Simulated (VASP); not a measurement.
# BePd (P4/mmm) in VASP: further runs, part 3 of 3

VASP 6.6.1.

### 6 Single point, r2SCAN (strain +0.030 along x and y, -0.015 along z)

File POSCAR:

```
BePd
1.0
    2.8973900000      0.0000000000      0.0000000000
    0.0000000000      2.8973900000      0.0000000000
    0.0000000000      0.0000000000      2.7708050000
Be Pd
1 1
Direct
    0.0000000000      0.0000000000      0.0000000000
    0.5000000000      0.5000000000      0.5000000000
```

File INCAR.step1:

```
SYSTEM = BePd
PREC     = Accurate       ! precision mode
ENCUT    = 520            ! plane-wave cutoff, eV
ISMEAR   = 0              ! smearing method
SIGMA    = 0.15           ! smearing width, eV
LREAL    = .False.        ! projectors in reciprocal space
LASPH    = .True.         ! aspherical terms in the spheres
NELM     = 60             ! most SCF steps
NBANDS   = 13             ! bands
GGA      = PE             ! functional
ALGO     = Normal         ! electronic algorithm
EDIFF    = 1E-4           ! SCF threshold, eV
LWAVE    = .True.         ! write WAVECAR
LCHARG   = .False.        ! write CHGCAR
```

File INCAR.step2:

```
SYSTEM = BePd
PREC     = Accurate       ! precision mode
ENCUT    = 520            ! plane-wave cutoff, eV
EDIFF    = 1E-6           ! SCF threshold, eV
ISMEAR   = 0              ! smearing method
SIGMA    = 0.15           ! smearing width, eV
LREAL    = .False.        ! projectors in reciprocal space
LASPH    = .True.         ! aspherical terms in the spheres
NELM     = 60             ! most SCF steps
ALGO     = Normal         ! electronic algorithm
ISIF     = 2              ! what is computed and relaxed
LWAVE    = .False.        ! write WAVECAR
LCHARG   = .False.        ! write CHGCAR
METAGGA  = R2SCAN         ! meta-GGA
LMIXTAU  = .True.       
NBANDS   = 13             ! bands
ISTART   = 1
```

File KPOINTS:

```
regular mesh
0
Gamma
  16 16 16
  0 0 0
```

Potentials or basis: VASP PAW PBE potentials, release 64 (Be, Pd).

On the command line:

```sh
> cat potpaw_PBE.64/Be/POTCAR potpaw_PBE.64/Pd/POTCAR > POTCAR
> cp INCAR.step1 INCAR
> mpirun -np 1 vasp_std > vasp.out
> cp INCAR.step2 INCAR
> mpirun -np 1 vasp_std > vasp.out
```

OUTCAR:

```text
SYSTEM = BePd
   PREC = Accurate
   ENCUT = 520
   EDIFF = 1E-6
   ISMEAR = 0
   LREAL = .False.
   LASPH = .True.
   NELM = 60
   ISIF = 2
   METAGGA = R2SCAN
   ISTART = 1

 ion  position               nearest neighbor table
   1  0.000  0.000  0.000-   2 2.47   2 2.47   2 2.47   2 2.47   2 2.47   2 2.47   2 2.47   2 2.47

   2  0.500  0.500  0.500-   1 2.47   1 2.47   1 2.47   1 2.47   1 2.47   1 2.47   1 2.47   1 2.47

  LATTYP: Found a simple tetragonal cell.
 ALAT       =     2.8973900000
 C/A-ratio  =     0.9563106796

  Lattice vectors:

 A1 = (   2.8973900000,   0.0000000000,   0.0000000000)
[... 564 lines left out ...]
     10      21.0367      0.00000
     11      23.1234      0.00000
     12      25.9924      0.00000
     13      26.1184      0.00000

 [... further k-points ...]
[... 5 lines left out ...]
  --------------------------------------------------------------------------------------
  -------------------------------------------------------------------------------------
  Total       -1.2177063     -1.2177063     -0.5179420      0.0000000      0.0000000      0.0000000
  in kB      -83.8751405    -83.8751405    -35.6756424      0.0000000      0.0000000      0.0000000
  external PRESSURE =     -67.8086412 kB  Pullay stress =       0.0000000 kB

 VOLUME and BASIS-vectors are now :
 -----------------------------------------------------------------------------
  energy-cutoff  :      520.00
  volume of cell :       23.26
      direct lattice vectors                 reciprocal lattice vectors
     2.897390000  0.000000000  0.000000000     0.345138211  0.000000000  0.000000000
     0.000000000  2.897390000  0.000000000     0.000000000  0.345138211  0.000000000
     0.000000000  0.000000000  2.770805000     0.000000000  0.000000000  0.360905946

 POSITION                                       TOTAL-FORCE (eV/Angst)
 -----------------------------------------------------------------------------------
      0.00000      0.00000      0.00000         0.000000      0.000000      0.000000
      1.44870      1.44870      1.38540         0.000000      0.000000      0.000000
 -----------------------------------------------------------------------------------
    total drift:                                0.000000     -0.000000     -0.000000

  FREE ENERGIE OF THE ION-ELECTRON SYSTEM (eV)
  ---------------------------------------------------
  free  energy   TOTEN  =       -28.4347659303 eV

  energy  without entropy=      -28.4263268330  energy(sigma->0) =      -28.43054638
```

OUTCAR.step1:

```text
SYSTEM = BePd
   PREC = Accurate
   ENCUT = 520
   ISMEAR = 0
   LREAL = .False.
   LASPH = .True.
[... 608 lines left out ...]
      0.00000      0.00000      0.00000         0.000000      0.000000      0.000000
      1.44870      1.44870      1.38540         0.000000      0.000000      0.000000
 -----------------------------------------------------------------------------------
    total drift:                                0.000000     -0.000000     -0.000000

  FREE ENERGIE OF THE ION-ELECTRON SYSTEM (eV)
  ---------------------------------------------------
  free  energy   TOTEN  =       -10.1316321007 eV

  energy  without entropy=      -10.1228151933  energy(sigma->0) =      -10.12722365
```

OSZICAR.step1:

```text
N       E                     dE             d eps       ncg     rms          rms(c)
DAV:   1     0.475084122678E+02    0.47508E+02   -0.62618E+03 10634   0.870E+02
DAV:   2    -0.990659593519E+01   -0.57415E+02   -0.53543E+02 12490   0.183E+02
DAV:   3    -0.109458671236E+02   -0.10393E+01   -0.10367E+01 12890   0.251E+01
DAV:   4    -0.109523416401E+02   -0.64745E-02   -0.64738E-02 12871   0.226E+00
DAV:   5    -0.109524696892E+02   -0.12805E-03   -0.12805E-03 12984   0.311E-01    0.899E+00
DAV:   6    -0.102548687800E+02    0.69760E+00   -0.71677E+00 11650   0.192E+01    0.316E+00
DAV:   7    -0.101453461674E+02    0.10952E+00   -0.58295E-01 11335   0.601E+00    0.162E+00
DAV:   8    -0.101327130084E+02    0.12633E-01   -0.39378E-03 12645   0.473E-01    0.432E-01
DAV:   9    -0.101316234537E+02    0.10896E-02   -0.14173E-03 12919   0.251E-01    0.270E-02
DAV:  10    -0.101316321007E+02   -0.86470E-05   -0.22042E-05  6760   0.411E-02
   1 F= -.10131632E+02 E0= -.10127224E+02  d E =-.881691E-02
```

Wall time 7.5 min (1 thread of Oxide Virtual Turin-like, shared host); peak memory 0.22 GiB.

Results:

```yaml
Free_energy: -28.4348 eV
Pressure: -6.8 GPa
Band_gap_on_the_k_mesh: zero (band 6 reaches 14.15 eV, above the bottom of band 7 at 7.70 eV)
```

Levels at points of the mesh, in eV from the Fermi level:
| k point | band 4 | band 5 | band 6 | band 7 | band 8 | band 9 |
| --- | --- | --- | --- | --- | --- | --- |
| (0.00, 0.00, 0.00) | -2.45 | -2.24 | -2.24 | 5.41 | 5.41 | 6.82 |
| (0.50, 0.00, 0.00) | -3.93 | -3.51 | -2.12 | -0.22 | 10.50 | 11.29 |
| (0.50, 0.50, 0.00) | -3.08 | -1.93 | -1.93 | -1.44 | 5.16 | 5.71 |
| (0.00, 0.00, 0.50) | -3.99 | -3.99 | -2.26 | 0.46 | 10.72 | 10.72 |
| (0.50, 0.00, 0.50) | -3.31 | -1.76 | -1.52 | -1.21 | 5.83 | 6.16 |
| (0.50, 0.50, 0.50) | -1.34 | -1.07 | 5.01 | 5.87 | 5.87 | 5.93 |

Caveat: the cell differs from its parent crystal (strain +0.030 along x and y, -0.015 along z); the PAW data sets were made with another functional, which shifts forces and pressure a little.

### 7 Summary

| cell | gap on the mesh (eV) | pressure (GPa) |
| --- | --- | --- |
| a = 2.897, b = 2.897, c = 2.855 Å, 2 atoms | none | -11.4 |
| a = 2.813, b = 2.813, c = 2.897 Å, 2 atoms | none | -4.7 |
| a = 2.897, b = 2.897, c = 2.729 Å, 2 atoms | none | -4.0 |
| a = 2.855, b = 2.855, c = 2.813 Å, 2 atoms | none | -4.8 |
| a = 2.897, b = 2.897, c = 2.771 Å, 2 atoms | none | -6.8 |

Alike in all rows: task single point; level r2SCAN; potentials or basis VASP PAW PBE potentials, release 64 (Be, Pd); no spin polarisation; k mesh 16 × 16 × 16; cutoff (eV) 520; smearing gaussian 0.15 eV.

Caveats: the PAW data sets were made with another functional, which shifts forces and pressure a little.

Absolute energies hang on the potentials; compare differences alone.
